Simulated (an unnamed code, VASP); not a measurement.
## MnSe in two plane-wave programs

Aim: how closely do two programs agree when they are given the same cell, functional and k mesh? The cell comes out of the VASP series on this material, whose earlier steps may have relaxed, scaled or displaced it; both programs get it as it stands.

Calculated with the unnamed code; plane waves, with VASP 6.6.1 beside it; relaxation of cell and atoms at PBEsol and relaxation of cell and atoms at PBEsol with D3(BJ).

## Step 1: Starting point

The structure is trigonal, space group R-3m (No. 166). Conventional cell: a = 3.752 Å, b = 3.752 Å, c = 9.146 Å, α = 90.00°, β = 90.00°, γ = 120.00°. Se has 6 Mn at 2.65 Å nearest. Nearest to Mn lie 6 Se at 2.65 Å. Farther neighbours and most contacts between anions are not listed.

As a file:

```xyz
4
Lattice="0.0000 2.6533 2.6533 2.6533 0.0000 2.6533 5.2890 5.2890 0.0175" Properties=species:S:1:pos:R:3 pbc="T T T"
Se    2.6489    2.6489    2.6576
Se    5.2934    5.2934    2.6664
Mn    0.0000    0.0000    0.0000
Mn    2.6445    2.6445    0.0088
```

## Step 2: VASP: relaxation of cell and atoms, PBEsol

The relaxed volume is the usual yardstick between codes: its relative difference is about their pressure difference at one cell divided by the bulk modulus.

Lines of VASP's logs that name or quote its potential files are left out.

Input file INCAR:

```
SYSTEM = MnSe
PREC = Accurate
ENCUT = 450
EDIFF = 1E-06
NELM = 100
ISMEAR = 0
SIGMA = 0.03
LREAL = .FALSE.
ALGO = Normal
GGA = PS
NBANDS = 27
ISPIN = 2
MAGMOM = 0 0 4 -4
LMAXMIX = 4
LORBIT = 11
LWAVE = .FALSE.
LCHARG = .FALSE.
KPAR = 4
IBRION = 2
NSW = 50
ISIF = 3
EDIFFG = -0.006
```

Input file POSCAR:

```
MnSe
1.0
    0.0000000000      2.6532555482      2.6532555482
    2.6532555482      0.0000000000      2.6532555482
    5.2890067412      5.2890067412      0.0175043551
Se Mn
2 2
Direct
    0.5000000000      0.5000000000      0.2500000000
    0.5000000000      0.5000000000      0.7500000000
    0.0000000000      0.0000000000      0.0000000000
    0.0000000000      0.0000000000      0.5000000000
```

Input file KPOINTS:

```
Automatic mesh
0
Gamma
8 8 8
0 0 0
```

Potentials, in the order of the species: Se and Mn_pv (PBE family, release 64).

The run is started by

```bash
> mpirun -np 4 vasp_std
```

Numbers of over 12 decimals in the logs are rounded to 6 here.

Output:

```text
[banner, memory and clock lines left out]
running    4 mpi-ranks, on    1 nodes
 distrk:  each k-point on    1 cores,    4 groups
 distr:  one band on    1 cores,    1 groups

 POSCAR found type information on POSCAR SeMn
 POSCAR found :  2 types and       4 ions
|                                                                             |
|               ----> ADVICE to this user running VASP <----                  |
|                                                                             |
|     You enforced a specific xc type in the INCAR file but a different       |
|     [... a line on the potential file left out ...]
|     I HOPE YOU KNOW WHAT YOU ARE DOING!                                     |
|                                                                             |

 LDA part: xc-table for (Slater+PW92), standard interpolation
 POSCAR, INCAR and KPOINTS ok, starting setup
 FFT: planning ... GRIDC
 FFT: planning ... GRID_SOFT
 FFT: planning ... GRID
 WAVECAR not read
 entering main loop
       N       E                     dE             d eps       ncg     rms          rms(c)
DAV:   1     0.339864114929E+03    0.33986E+03   -0.19494E+04  7700   0.135E+03
DAV:   2    -0.526613225875E+01   -0.34513E+03   -0.33411E+03  7127   0.386E+02
DAV:   3    -0.294569180633E+02   -0.24191E+02   -0.23683E+02  8105   0.106E+02
DAV:   4    -0.300895930779E+02   -0.63268E+00   -0.63046E+00  8040   0.165E+01
DAV:   5    -0.300975642914E+02   -0.79712E-02   -0.79694E-02  7992   0.220E+00    0.138E+01
DAV:   6    -0.284327241179E+02    0.16648E+01   -0.18727E+01  8115   0.412E+01    0.130E+01
DAV:   7    -0.282801753920E+02    0.15255E+00   -0.25604E+00  7407   0.173E+01    0.710E+00
DAV:   8    -0.282858877680E+02   -0.57124E-02   -0.17471E-01  8458   0.281E+00    0.381E+00
DAV:   9    -0.282720693345E+02    0.13818E-01   -0.35480E-02  8119   0.203E+00    0.402E-01
DAV:  10    -0.282746743000E+02   -0.26050E-02   -0.10451E-02  7884   0.806E-01    0.166E-01
DAV:  11    -0.282749299699E+02   -0.25567E-03   -0.81153E-04  7539   0.179E-01    0.882E-02
DAV:  12    -0.282749621428E+02   -0.32173E-04   -0.31398E-04  8142   0.874E-02    0.548E-02
DAV:  13    -0.282749677486E+02   -0.56058E-05   -0.20597E-05  7885   0.305E-02    0.289E-02
DAV:  14    -0.282749695013E+02   -0.17526E-05   -0.45445E-06  7509   0.228E-02    0.998E-03
DAV:  15    -0.282749699756E+02   -0.47436E-06   -0.13135E-06  5219   0.957E-03
   1 F= -.28274970E+02 E0= -.28274970E+02  d E =-.282750E+02  mag=     0.0000
 curvature:   0.00 expect dE= 0.000E+00 dE for cont linesearch  0.000E+00
 trial: gam= 0.00000 g(F)=  0.615E-59 g(S)=  0.345E-03 ort = 0.000E+00 (trialstep = 0.100E+01)
 search vector abs. value=  0.345E-03
 bond charge predicted
       N       E                     dE             d eps       ncg     rms          rms(c)
DAV:   1    -0.282819476183E+02   -0.69781E-02   -0.11719E-01  7401   0.399E+00    0.785E-01
DAV:   2    -0.282756786029E+02    0.62690E-02   -0.38942E-02  7431   0.241E+00    0.717E-01
DAV:   3    -0.282753688898E+02    0.30971E-03   -0.15802E-03  7428   0.467E-01    0.130E-01
DAV:   4    -0.282751512755E+02    0.21761E-03   -0.84677E-04  8368   0.207E-01    0.803E-02
DAV:   5    -0.282751038995E+02    0.47376E-04   -0.24411E-04  7679   0.131E-01    0.454E-02
DAV:   6    -0.282750981903E+02    0.57092E-05   -0.18781E-05  7561   0.289E-02    0.126E-02
DAV:   7    -0.282750986581E+02   -0.46776E-06   -0.40061E-06  6421   0.171E-02
   2 F= -.28275099E+02 E0= -.28275099E+02  d E =-.128682E-03  mag=    -0.0000
 trial-energy change:   -0.000129  1 .order   -0.000155   -0.000345    0.000034
 step:   0.8591(harm=  0.9100)  dis= 0.00000  next Energy=   -28.275101 (dE=-0.131E-03)
 reached required accuracy - stopping structural energy minimisation
```

Parts of OUTCAR (step 2):

```text
ion  position               nearest neighbor table
   1  0.500  0.500  0.250-   3 2.65   4 2.65   3 2.65   4 2.65   3 2.65   4 2.65
   2  0.500  0.500  0.750-   3 2.65   4 2.65   3 2.65   4 2.65   4 2.65   3 2.65
   3  0.000  0.000  0.000-   1 2.65   2 2.65   1 2.65   2 2.65   2 2.65   1 2.65
   4  0.000  0.000  0.500-   1 2.65   2 2.65   1 2.65   2 2.65   1 2.65   2 2.65

  LATTYP: Found a trigonal (rhomboedric) cell.
 ALAT       =     6.4705456502
 COS(alpha) =     0.8318579450

 Subroutine GETGRP returns: Found 12 space group operations
 (whereof 12 operations were pure point group operations)

The static configuration has the point symmetry D_3d.

 Found     65 irreducible k-points:

   k-points           NKPTS =     65   k-points in BZ     NKDIM =     65   number of bands    NBANDS=     27

   dimension x,y,z NGX =    28 NGY =   28 NGZ =   54
   dimension x,y,z NGXF=    56 NGYF=   56 NGZF=  108

   ENCUT  =  450.0 eV  33.07 Ry    5.75 a.u.   6.49  6.49 12.94*2*pi/ulx,y,z

   NELECT =      38.0000    total number of electrons

 k-points in reciprocal lattice and weights: Automatic mesh
   0.00000000  0.00000000  0.00000000       0.002
   0.12500000  0.00000000 -0.00000000       0.012
   0.25000000  0.00000000 -0.00000000       0.012
   0.37500000  0.00000000 -0.00000000       0.012
   0.50000000  0.00000000 -0.00000000       0.006
   0.12500000  0.12500000 -0.00000000       0.012
   0.25000000  0.12500000 -0.00000000       0.023
   0.37500000  0.12500000 -0.00000000       0.023
   0.50000000  0.12500000 -0.00000000       0.023
[...]
0.00000000  0.00000000  0.50000000       0.002
   0.50000000  0.00000000  0.50000000       0.006

 average (electrostatic) potential at core
       1 -52.1786       2 -52.1786       3 -68.4718       4 -68.4718

 E-fermi :   6.4363

 spin component 1
 k-point     1 :       0.0000    0.0000    0.0000
  band No.  band energies     occupation
    ...
     15       4.8248      1.00000
     16       4.8248      1.00000
     17       5.0294      1.00000
     18       5.0294      1.00000
     19       5.0815      1.00000
     20       7.0337      0.00000
     21       7.0337      0.00000
     22       7.1447      0.00000
     23       8.4784      0.00000
     24       8.8640      0.00000
    ...

 k-point     2 :       0.1250    0.0000   -0.0000
  band No.  band energies     occupation
    ...
     15       3.8749      1.00000
     16       4.2438      1.00000
     17       4.2825      1.00000
     18       5.5548      1.00000
     19       5.6673      1.00000
     20       6.9772      0.00000
     21       7.2142      0.00000
     22       7.2355      0.00000
     23       8.1749      0.00000
     24       8.3037      0.00000
    ...

 k-point     3 :       0.2500    0.0000   -0.0000
  band No.  band energies     occupation
    ...
     15       3.4137      1.00000
     16       3.8620      1.00000
     17       3.9680      1.00000
     18       5.6524      1.00000
     19       5.8001      1.00000
     20       6.7966      0.00000
     21       7.3702      0.00000
     22       7.4746      0.00000
     23       8.0643      0.00000
     24       8.1885      0.00000
    ...

 k-point     4 :       0.3750    0.0000   -0.0000
  band No.  band energies     occupation
    ...
     15       3.3301      1.00000
     16       3.7829      1.00000
     17       3.8012      1.00000
     18       5.2911      1.00000
     19       5.6318      1.00000
     20       6.6907      0.00000
     21       7.5082      0.00000
     22       7.5308      0.00000
     23       8.1926      0.00000
     24       8.6571      0.00000
    ...

 k-point     5 :       0.5000    0.0000   -0.0000
  band No.  band energies     occupation
    ...
     15       3.1612      1.00000
     16       3.6125      1.00000
     17       3.7750      1.00000
     18       5.0971      1.00000
     19       5.5357      1.00000
     20       6.6103      0.00000
     21       7.5034      0.00000
     22       7.5812      0.00000
     23       7.6841      0.00000
     24       8.9853      0.00000
    ...

 k-point     6 :       0.1250    0.1250   -0.0000
  band No.  band energies     occupation
    ...
     15       3.5253      1.00000
     16       4.6868      1.00000
     17       4.8201      1.00000
     18       4.9389      1.00000
     19       5.2839      1.00000
     20       7.0130      0.00000
     21       7.1989      0.00000
     22       7.2206      0.00000
     23       7.8799      0.00000
     24       8.7650      0.00000
    ...

  Total        0.0098386      0.0098386      0.0098386      0.0024439     -0.0024439     -0.0024439
  in kB        0.2127813      0.2127813      0.2127813      0.0528556     -0.0528556     -0.0528556
  external PRESSURE =       0.2127813 kB  Pullay stress =       0.0000000 kB

  energy-cutoff  :      450.00
  volume of cell :       74.08
      direct lattice vectors                 reciprocal lattice vectors
     0.000000000  2.650022242  2.650022242    -0.188982170  0.188373154  0.188982170
     2.650022242  0.000000000  2.650022242     0.188373154 -0.188982170  0.188982170
     5.283019373  5.283019373  0.017025111     0.094795593  0.094795593 -0.094795593

 POSITION                                       TOTAL-FORCE (eV/Angst)
 -----------------------------------------------------------------------------------
      2.64577      2.64577      2.65428        -0.000000      0.000000      0.000000
      5.28728      5.28728      2.66279        -0.000000      0.000000      0.000000
      5.28302      5.28302      0.01703         0.000000     -0.000000     -0.000000
      2.64151      2.64151      0.00851         0.000000      0.000000     -0.000000
 -----------------------------------------------------------------------------------
    total drift:                                0.000000      0.000000      0.000000

  FREE ENERGIE OF THE ION-ELECTRON SYSTEM (eV)
  ---------------------------------------------------
  free  energy   TOTEN  =       -28.2750986581 eV

  energy  without entropy=      -28.2750986581  energy(sigma->0) =      -28.27509866

 reached required accuracy - stopping structural energy minimisation

 total charge
# of ion       s       p       d       tot
------------------------------------------
    1        1.447   2.416   0.043   3.906
    2        1.447   2.416   0.043   3.906
    3        0.231   6.177   4.989  11.397
    4        0.231   6.177   4.989  11.397
--------------------------------------------------
tot          3.356  17.186  10.064  30.606

 magnetization (x)
# of ion       s       p       d       tot
------------------------------------------
    1        0.000   0.000   0.000   0.000
    2        0.000   0.000   0.000   0.000
    3        0.017   0.016   4.046   4.079
    4       -0.017  -0.016  -4.046  -4.079
--------------------------------------------------
tot          0.000   0.000   0.000   0.000

[... 1 further part left out ...]
```

The magnetic state follows from one typed start and may not be the lowest. The gap is read on the k-mesh alone, so it is an upper bound where the band edges lie off the mesh. LASPH is off, so gradient terms of the non-spherical density inside the spheres are left out; for open d or f shells this can shift gaps and moments. The PAW data sets were made with PBE, which is usual practice but a small mismatch for other functionals. The run keeps the 12 symmetry operations of its start, so it cannot find a distortion of lower symmetry.

[end of part 1 of 2]

[Lines on the potential files, build, host, timing and source positions are cut from VASP's logs without a mark.]

[Logs are printed without paths, hosts, clocks, repeated set-up lines and the standing remarks that a program may print on its own settings, such as how far it seeks lower states.]

[Hosts, paths, dates, database ids (printed as entryN), source tags and the programs' standing remarks are cut or masked in the printed files.]
